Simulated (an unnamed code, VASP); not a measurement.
# MoSe2 in two plane-wave programs, part 2 of 2

One calculation is typed for both programs; each brings its own data sets. How far apart do they land? The cell is taken from a series of runs on this material, whose earlier steps may have relaxed, scaled, displaced or heated it; both programs get it as it stands.

VASP 6.6.1 and the unnamed code.

So far: Set-up; VASP: dielectric response, PBEsol.

### 3. The unnamed code: dielectric response, PBEsol

Level of this step: the unnamed code beside VASP: Kohn-Sham DFT, plane waves, PBEsol (unnamed code).

The unnamed code runs on its default PAW (the set named soft_2) files.

The same cell, functional and mesh now go to the unnamed code, which takes its cutoff from its data sets.

Input file input.yaml:

```yaml
crystal:
  lattice:
    - [3.288, 0.0, 0.0]
    - [-1.644, 2.8474915276, 0.0]
    - [0.0, 0.0, 12.9]
  atoms:
    - { symbol: Mo, position: [0.6666666667, 0.3333333333, 0.75] }
    - { symbol: Mo, position: [0.3333333333, 0.6666666667, 0.25] }
    - { symbol: Se, position: [0.6666666667, 0.3333333333, 0.375] }
    - { symbol: Se, position: [0.3333333333, 0.6666666667, 0.875] }
    - { symbol: Se, position: [0.6666666667, 0.3333333333, 0.125] }
    - { symbol: Se, position: [0.3333333333, 0.6666666667, 0.625] }
kpoints:
  mp_grid: { grid: [11, 11, 3] }
scf:
  occupations: { method: fixed }
hamiltonian:
  xc: pbesol
  pseudopotentials: { kind: paw }
dielectric:
  field_mesh: kpoints
```

Launch:

```bash
dft run input.yaml --threads 4 --pin off --max-ram 8192MiB --backend cpu --events-out ev --progress --plain --runs-dir out
```

Numbers of over 12 decimals in the logs are rounded to 6 here.

The log of the run:

```text
Engine: dft, aarch64-unknown-linux-gnu
Pseudopotentials: kind: paw
Pseudopotential: Mo, paw, valence charge 14, recommended cutoff 420 eV (normal), Mo.paw
Pseudopotential: Se, paw, valence charge 16, recommended cutoff 420 eV (normal), Se.paw
Functional definition: PBEsol
  exchange = pbesol_x
  correlation = pbesol_c
Crystal: 6 atoms, lattice volume = 120.777 Å³
Basis set: ecut = 420 eV, 2395 PW (Γ), exchange–correlation on 48×48×180 points (8 copies of the dense FFT grid, shifted against one another)
Bands: 56, of which v1, the nominal top of the filled ones, is band 46 counted from 1 (45 counted from 0)
Symmetry: 24 space group operations
k-points: 102 of 363 (irreducible under 2 space group operations, time reversal used)
Non-local potential: Mo, projectors of the file, l = 0: 3, l = 1: 2, l = 2: 2, l = 3: 1
Non-local potential: Se, projectors of the file, l = 0: 2, l = 1: 2, l = 2: 3, l = 3: 1
PAW form: soft (Blöchl's): semilocal exchange-correlation on the pseudo side does not see the compensation charge
PAW frozen core: Mo, regenerated for the run's functional, and the local potential with it (the file was generated under x = pbe(κ = 0.804, μ = 0.219515), c = pbe(β = 0.066725))
PAW frozen core: Se, regenerated for the run's functional, and the local potential with it (the file was generated under x = pbe(κ = 0.804, μ = 0.219515), c = pbe(β = 0.066725))
PAW one-centre angular grid: Mo, 590 points (default); XC on 64 Gauss nodes
PAW one-centre angular grid: Se, 590 points (default); XC on 64 Gauss nodes
Initial density: superposition of atomic densities (neutral atoms: chi_scale 0, normalization atom), corrected by the library's trained network
Initial wavefunctions: pseudopotential atomic-orbital guess
Functional: x = pbesol(κ = 0.804, μ = 0.123457), c = pbesol(β = 0.046)
SCF iter   1: F=—  HF=-31495.997303 eV  |F-HF|=—  |Δ(HF+E_count)|=         —  Δρ=5.50e-3  dr2=1.59e-2  ethr=1.77e-3  ⟨swp⟩=4.9  Hψ=17482  notcnv=0  defer=722
preconditioner: auto → Resta (q_TF=auto, 2.607 Å⁻¹)  ε∞=6.3  [insulator: Δε(μ)=0.819 eV  Ē_g=8.799 eV  n_scr=40 (ndim 8)  ℏωp=20.3 eV  f_vac=0.059  ε∞_Penn≈6.3]
SCF iter   2: F=—  HF=-31496.000912 eV  |F-HF|=—  |Δ(HF+E_count)|=   3.61e-3  Δρ=2.99e-3  dr2=4.02e-3  ethr=1.73e-5  ⟨swp⟩=2.1  Hψ=9067  notcnv=0  defer=816
SCF iter   3: F=—  HF=-31496.002658 eV  |F-HF|=—  |Δ(HF+E_count)|=   1.75e-3  Δρ=1.36e-3  dr2=1.04e-3  ethr=4.37e-6  ⟨swp⟩=2.0  Hψ=6537  notcnv=0  defer=816
SCF iter   4: F=—  HF=-31496.003106 eV  |F-HF|=—  |Δ(HF+E_count)|=   4.47e-4  Δρ=2.38e-4  dr2=8.55e-5  ethr=1.13e-6  ⟨swp⟩=3.0  Hψ=10261  notcnv=0  defer=816
SCF iter   5: F=—  HF=-31496.003094 eV  |F-HF|=—  |Δ(HF+E_count)|=   1.19e-5  Δρ=8.47e-5  dr2=1.55e-5  ethr=9.30e-8  ⟨swp⟩=2.0  Hψ=9990  notcnv=0  defer=212
SCF iter   6: F=—  HF=-31496.003097 eV  |F-HF|=—  |Δ(HF+E_count)|=   3.58e-6  Δρ=1.84e-5  dr2=7.26e-7  ethr=1.68e-8  ⟨swp⟩=2.0  Hψ=6944  notcnv=0  defer=210
SCF iter   7: F=—  HF=-31496.003098 eV  |F-HF|=—  |Δ(HF+E_count)|=   1.14e-6  Δρ=4.10e-6  dr2=4.30e-8  ethr=7.89e-10  ⟨swp⟩=2.0  Hψ=7494  notcnv=0  defer=210
SCF iter   8: F=—  HF=-31496.003098 eV  |F-HF|=—  |Δ(HF+E_count)|=   3.45e-8  Δρ=1.29e-6  dr2=2.89e-9  ethr=4.68e-11  ⟨swp⟩=2.0  Hψ=9537  notcnv=0  defer=210
SCF iter   9: F=-31496.003098 eV  HF=-31496.003098 eV  |F-HF|=4.73e-11  |Δ(HF+E_count)|=   2.24e-9  Δρ=2.79e-7  dr2=8.85e-11  ethr=1.00e-12  ⟨swp⟩=9.2  Hψ=21353  notcnv=0
SCF 1 converged in 9 iterations: F = -31496.003098 eV  dr2 = 8.85e-11
  greatest PAW one-centre occupation: 1.000 electrons in one spin orbital (limit 2), on the Se atom at site 4 (counted from 0), in its partial waves of l = 2
NSCF: frozen V_eff on 7 k-points
DFPT response loops at Γ: preconditioner auto → Resta (q_TF=auto, 2.607 Å⁻¹)  ε∞=8.6 (no band partly filled); β = 1.00, the filter's whole step (`scf.mixing.beta` (0.50) is not read by the response loops at its default; to damp them type it under 1.00, their step now; it binds the ground state too); Broyden in place of MSR1
SCF converged after 9 iterations
Free energy (F): -31496.003098 eV
Harris-Foulkes:  -31496.003098 eV  (|F-HF|=4.73e-11)
Internal energy: -31496.003098 eV  (E = F + TS)
E sigma→0 (E₀):  -31496.003098 eV
Fermi energy:    12.460076 eV
--- Per-component energies (eV) ---
  E_band       = -1640.842758
  E_kinetic    = 1364.243477
  E_local      = -12159.062600  (includes V_loc(G=0)·N_el)
  E_nonlocal   = -2079.504940
  E_hartree    = 5753.984123
  E_xc         = -782.027118
  E_vxc        = -854.442050  (∫ρ·V_xc dr)
  E_paw        = -13759.719715  (= ΣΔE_a)
  E_vpaw       = 579.957475  (= ΣTr[D̂ρ^β])
  E_aug_tail   = -0.002314  (compensation charges beyond the density's cutoff)
  E_ewald      = -9838.366413
  E_core_change = 4.452400  (= ΣΔE_core)
  E_smearing   = -0.000000  (= −TS)
  E_closure    = 0.000000  (closes the sum)
  Σ components = -31496.003098   (vs F -31496.003098, Δ=0.00e0)
--- Band table (eV; the first three rows and the last of 102) ---
  k-point 0: bands = [... 42 lower, 10.6251, 11.3521, 11.5885, 12.4601, 14.8662, 14.8662, 14.9164, 14.9164, ... 6 higher]
  k-point 1: bands = [... 42 lower, 10.6154, 10.6154, 12.0854, 12.3780, 14.8736, 14.8736, 14.8968, 14.8968, ... 6 higher]
  k-point 2: bands = [... 42 lower, 10.6899, 11.3651, 11.7656, 12.2511, 14.5929, 14.6371, 14.7512, 14.9175, ... 6 higher]
  k-point 101: bands = [... 42 lower, 10.4424, 10.5604, 11.2904, 11.3271, 13.6399, 13.9856, 14.1951, 14.1995, ... 6 higher]
--- Dielectric response (ions clamped): 2 representative field directions + reference, on 102 of 363 k-points (Σ response iterations 22) ---
  k mesh reduced under 2 symmetry operations, with k and −k counted as one. Each operation leaves every solved perturbation unchanged. A smaller set is not considered because the run solves the response to a homogeneous field
  ε∞ (high-frequency dielectric tensor):
       16.444531     0.000000     0.000000
        0.000000    16.444531     0.000000
        0.000000     0.000000     7.393743
  Born effective charges Z* (e; rows j = field, columns β = displacement):
    site 0:
        -1.88821    0.00000    0.00000
         0.00000   -1.88821    0.00000
         0.00000   -0.00000   -1.12671
    site 1:
        -1.88821    0.00000    0.00000
         0.00000   -1.88821    0.00000
        -0.00000   -0.00000   -1.12671
    site 2:
         0.94410   -0.00000    0.00000
        -0.00000    0.94410    0.00000
         0.00000    0.00000    0.56336
    site 3:
         0.94410   -0.00000   -0.00000
        -0.00000    0.94410   -0.00000
        -0.00000    0.00000    0.56336
    site 4:
         0.94410   -0.00000   -0.00000
        -0.00000    0.94410   -0.00000
        -0.00000    0.00000    0.56336
    site 5:
         0.94410   -0.00000    0.00000
        -0.00000    0.94410    0.00000
         0.00000    0.00000    0.56336
  Z* charge neutrality: 4.592e-6 e pre-enforcement
  k-mesh period / interband length: 36.2 Å / 2.31 Å = 15.67 at k = (0.2727, 0.3636, 0.0000), direct gap 1.531 eV — 14 or more, which is no proof of convergence
```

Wall time 1.9 min (4 threads of Arm Neoverse V2, shared host); peak memory 2.4 GiB.

The column dr2 measures how far the density is from self-consistency, as an energy; F and HF (Harris–Foulkes) agree once it is small.

### 4. Differences

Known differences besides the potentials themselves: fixed occupations in the unnamed code, narrow Gaussian smearing in VASP; the data sets hold 92 valence electrons in the unnamed code (on its default PAW (the set named soft_2) files) and 52 in VASP; the cutoff is 420 eV in the unnamed code and 400 eV in VASP; the unnamed code makes its cores anew for this functional, VASP keeps those of its PBE data sets. Total energies have different zeros and are not compared.

Compared:

```
quantity  unnamed  VASP  difference
   ε∞ xx   16.44  16.51     -0.42 %
   ε∞ yy   16.44  16.51     -0.42 %
   ε∞ zz    7.39   7.41     -0.26 %
```

### 5. Results

```json
{
 "difference in ε∞ xx (dielectric response, PBEsol)": "-0.42 %"
}
```

**Reading.** The difference in ε∞ xx is -0.42 % (dielectric response, PBEsol), within the 5 % picked in this series as the mark of a large difference. The data sets hold unlike numbers of valence electrons (92 in the unnamed code and 52 in VASP), so part of the differences may come from the potentials. How closely two codes agree says nothing of how well the functional describes the real material.

[Lines on the potential files, build, host, timing and source positions are cut from VASP's logs without a mark.]

[Logs are printed without paths, hosts, clocks, repeated set-up lines and the standing remarks that a program may print on its own settings, such as how far it seeks lower states.]

[Hosts, paths, dates, database ids (printed as entryN), source tags and the programs' standing remarks are cut or masked in the printed files.]

[VASP runs that did not converge can be left out without a line of their own.]
